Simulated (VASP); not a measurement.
# H2O on the (1 1 1) face of CdS, part 2 of 3

Does H2O stick to the (1 1 1) face of CdS, and does it stay whole? The molecule starts over a hollow site, flat. The start is a cell from a database of measured crystal structures.

VASP 6.6.1, plane waves and PAW; the level of theory is named at each step.

So far. Step 4 (The free molecule): The run ended after 6 ionic steps, 0.014 eV below its first step, once the forces on the free atoms met EDIFFG = -0.03. Step 4 (The free molecule): Energy at zero smearing: -14.22348 eV.

The database entry behind the starting cell differs from later determinations by our own check (0.1 to 0.3 % short, probably kX units), so it need not match the best structure at ambient conditions.

## (5) The molecule on the surface

This step: PBE; plane waves and PAW (S, Cd, O, H) (VASP 6.6.1).

System of this step: Cd8H2S8O. The cell holds 19 atoms: 8 S, 8 Cd, 1 O and 2 H. Cell: a = 8.231 Å, b = 8.231 Å, c = 22.200 Å, α = 90.0°, β = 90.0°, γ = 120.0°. It derives from CdS. H2O (flat) over a hollow site of the (1 1 1) slab of CdS, cut from the database cell. Vacuum lies along c.

The molecule is set on the slab as cut, not on the relaxed one, and relaxes with the free layers. ISYM = 0 lifts the symmetry, but a start on a mirror plane can still stay on it.

INCAR reads:

```
SYSTEM = Cd8H2S8O
PREC = Normal
ENCUT = 400
EDIFF = 1E-05
NELM = 120
ISMEAR = 0
SIGMA = 0.05
LREAL = Auto
ALGO = Fast
GGA = PE
NBANDS = 95
LORBIT = 11
LWAVE = .FALSE.
LCHARG = .FALSE.
NCORE = 4
IBRION = 2
NSW = 70
ISIF = 2
EDIFFG = -0.05
POTIM = 0.4
MAXMIX = 40
IDIPOL = 3
LDIPOL = .TRUE.
DIPOL = 0.5 0.5 0.489
ISYM = 0
```

POSCAR reads:

```
Cd8H2S8O
1.0
    8.2307229330      0.0000000000      0.0000000000
   -4.1153614665      7.1280151515      0.0000000000
    0.0000000000      0.0000000000     22.2002232084
S Cd O H
8 8 1 2
Selective dynamics
Direct
    0.5000000000      0.0000000000      0.3680143200  F F F
    0.5000000000      0.5000000000      0.3680143200  F F F
    0.0000000000      0.0000000000      0.3680143200  F F F
    0.0000000000      0.5000000000      0.3680143200  F F F
    0.6666666700      0.8333333300      0.5193721900  T T T
    0.6666666700      0.3333333300      0.5193721900  T T T
    0.1666666700      0.8333333300      0.5193721900  T T T
    0.1666666700      0.3333333300      0.5193721900  T T T
    0.1666666700      0.8333333300      0.4058537900  F F F
    0.1666666700      0.3333333300      0.4058537900  F F F
    0.6666666700      0.8333333300      0.4058537900  F F F
    0.6666666700      0.3333333300      0.4058537900  F F F
    0.3333333300      0.6666666700      0.5572116600  T T T
    0.3333333300      0.1666666700      0.5572116600  T T T
    0.8333333300      0.6666666700      0.5572116600  T T T
    0.8333333300      0.1666666700      0.5572116600  T T T
    0.0000000000      0.0000000000      0.6319856800  T T T
    0.0223894300      0.1299283200      0.6319856800  T T T
    0.1271338800      0.0150471600      0.6319856800  T T T
```

KPOINTS reads:

```
Automatic mesh
0
Gamma
2 2 1
0 0 0
```

Potentials, in the order of the species: S, Cd, O and H (PBE family, release 64).

Command:

```sh
$ mpirun -np 4 vasp_std
```

The job ended after 53 min (4 MPI ranks of AMD EPYC 7R43, shared host; peak memory 1 GiB).

The steps of the relaxation (22 of 70):

```
step  energy less that of the first step (eV)  largest force (eV/Å)
   1                                   0.0000                1.4008
   4                                  -0.9712                1.5706
   8                                  -1.1604                0.5319
  11                                  -1.2411                0.8010
  14                                  -1.3022                1.3627
  17                                  -1.3777                0.6256
  21                                  -1.4016                2.0871
  24                                  -1.4442                0.5610
  27                                  -1.5044                2.3342
  31                                  -1.5927                1.8457
  34                                  -1.6658                1.1327
  37                                  -1.7349                0.7173
  40                                  -1.7891                0.7783
  44                                  -1.8556                0.5069
  47                                  -1.8787                0.4922
  50                                  -1.9533                0.5015
  54                                  -1.9864                0.3354
  57                                  -2.0055                0.4286
  60                                  -2.0128                0.8180
  63                                  -2.0261                0.2750
  67                                  -2.0381                0.8641
  70                                  -2.0452                0.5214
```

The atoms that moved most (Å):

```
atom      dx      dy      dz  length
Cd14  -0.004   0.234  -1.161   1.184
  S8   0.024  -0.097   0.926   0.932
  S6  -0.081   0.131   0.743   0.759
Cd16  -0.077   0.131  -0.636   0.654
 O17   0.068  -0.184   0.584   0.616
  S7   0.039   0.218   0.555   0.598
 H19   0.045  -0.350   0.397   0.532
 H18   0.213  -0.196   0.253   0.384
```

Final coordinates:

```xyz
19
Lattice="8.2307 0.0000 0.0000 -4.1154 7.1280 0.0000 0.0000 0.0000 22.2002" Properties=species:S:1:pos:R:3
S     4.1154    0.0000    8.1700
S     2.0577    3.5640    8.1700
S     0.0000    0.0000    8.1700
S    -2.0577    3.5640    8.1700
S     1.9602    5.9770   11.6516
S     4.0348    2.5066   12.2733
S    -2.0184    6.1577   12.0855
S     0.0245    2.2791   12.4566
Cd   -2.0577    5.9400    9.0100
Cd    0.0000    2.3760    9.0100
Cd    2.0577    5.9400    9.0100
Cd    4.1154    2.3760    9.0100
Cd   -0.1068    4.6746   12.0530
Cd    2.0541    1.4217   11.2092
Cd    4.0917    4.9690   12.3432
Cd    6.0960    1.3192   11.7345
O     0.0681   -0.1837   14.6146
H    -0.1379    0.7305   14.2830
H     1.0299   -0.2431   14.4277
```

The run used up its steps with a largest force of 0.52 eV/Å at its last finished step, so it is continued.

## (6) Going on with the relaxation

The relaxation goes on from its last finished geometry.

INCAR, as its differences from that of step 5:

```diff
@@ -19,3 +19,3 @@
 EDIFFG = -0.05
-POTIM = 0.4
+POTIM = 0.25
 MAXMIX = 40
```

POSCAR reads:

```
Cd8H2S8O
1.0
    8.2307229330      0.0000000000      0.0000000000
   -4.1153614665      7.1280151515      0.0000000000
    0.0000000000      0.0000000000     22.2002232084
S Cd O H
8 8 1 2
Selective dynamics
Direct
    0.5000000000      0.0000000000      0.3680143200  F F F
    0.5000000000      0.5000000000      0.3680143200  F F F
    0.0000000000      0.0000000000      0.3680143200  F F F
    0.0000000000      0.5000000000      0.3680143200  F F F
    0.6574146282      0.8385282954      0.5248431169  T T T
    0.6660414904      0.3516571292      0.5528471119  T T T
    0.1867088225      0.8638728443      0.5443880733  T T T
    0.1628457560      0.3197406672      0.5611039788  T T T
    0.1666666700      0.8333333300      0.4058537900  F F F
    0.1666666700      0.3333333300      0.4058537900  F F F
    0.6666666700      0.8333333300      0.4058537900  F F F
    0.6666666700      0.3333333300      0.4058537900  F F F
    0.3149305208      0.6558043037      0.5429223693  T T T
    0.3492858471      0.1994512197      0.5049139935  T T T
    0.8456814746      0.6971133236      0.5559953383  T T T
    0.8331734272      0.1850709105      0.5285742557  T T T
    0.9953840185      0.9742316582      0.6583089612  T T T
    0.0344922911      0.1024839139      0.6433714579  T T T
    0.1080774423      0.9658915731      0.6498889188  T T T
```

KPOINTS is that of step 5.

Command:

```sh
$ mpirun -np 4 vasp_std
```

Wall time 37 min (4 MPI ranks); peak memory 1 GiB.

Step by step (22 of 70):

```
step  energy less that of the first step (eV)  largest force (eV/Å)
   1                                   0.0000                0.5194
   4                                  -0.0081                0.2028
   8                                  -0.0172                0.6396
  11                                  -0.0288                0.2736
  14                                  -0.0462                0.1890
  17                                  -0.0640                0.3567
  21                                  -0.0941                0.8233
  24                                  -0.1044                0.5058
  27                                  -0.1108                0.1784
  31                                  -0.1182                0.5699
  34                                  -0.1238                0.1421
  37                                  -0.1245                0.1447
  40                                  -0.1350                0.1321
  44                                  -0.1350                0.3070
  47                                  -0.1443                0.2345
  50                                  -0.1532                0.4284
  54                                  -0.1714                0.1815
  57                                  -0.1761                0.4240
  60                                  -0.1843                0.3645
  63                                  -0.1865                0.1422
  67                                  -0.1910                0.0785
  70                                  -0.1915                0.1118
```

The atoms that moved most (Å):

```
atom      dx      dy      dz  length
 H18  -0.023  -0.404  -0.178   0.442
 O17   0.093  -0.347  -0.159   0.393
  S7   0.003   0.022  -0.368   0.369
Cd16  -0.087   0.246  -0.099   0.279
  S6  -0.091   0.088   0.215   0.250
  S5   0.021   0.201   0.022   0.204
 H19   0.101  -0.164   0.044   0.198
Cd14   0.022   0.134  -0.090   0.162
```

The relaxed structure:

```xyz
19
Lattice="8.2307 0.0000 0.0000 -4.1154 7.1280 0.0000 0.0000 0.0000 22.2002" Properties=species:S:1:pos:R:3
S     4.1154    0.0000    8.1700
S     2.0577    3.5640    8.1700
S     0.0000    0.0000    8.1700
S    -2.0577    3.5640    8.1700
S     1.9808    6.1785   11.6735
S     3.9436    2.5948   12.4888
S    -2.0152    6.1801   11.7172
S     0.0130    2.3681   12.4006
Cd   -2.0577    5.9400    9.0100
Cd    0.0000    2.3760    9.0100
Cd    2.0577    5.9400    9.0100
Cd    4.1154    2.3760    9.0100
Cd   -0.0182    4.7762   11.9791
Cd    2.0761    1.5553   11.1197
Cd    4.0899    5.0716   12.3631
Cd    6.0087    1.5650   11.6356
O     4.2766    6.5972   14.4559
H    -0.1608    0.3266   14.1048
H    -2.9841    6.7209   14.4715
```

The run used up its steps with a largest force of 0.11 eV/Å at its last finished step, short of the threshold. The session accepts it under a looser, picked bar, without proof that a minimum is near.

(Part 2 of 3 ends here.)

[Lines on the potential files, build, host, timing and source positions are cut from VASP's logs without a mark.]

[Logs are printed without paths, hosts, clocks, repeated set-up lines and the standing remarks that a program may print on its own settings, such as how far it seeks lower states.]

[Hosts, paths, dates, database ids (printed as entryN), source tags and the programs' standing remarks are cut or masked in the printed files.]

[Runs that stopped without an error message from VASP are left out.]

[In band tables of VASP the shares of atoms and orbitals are scaled to a sum of 1 inside the atoms' spheres.]
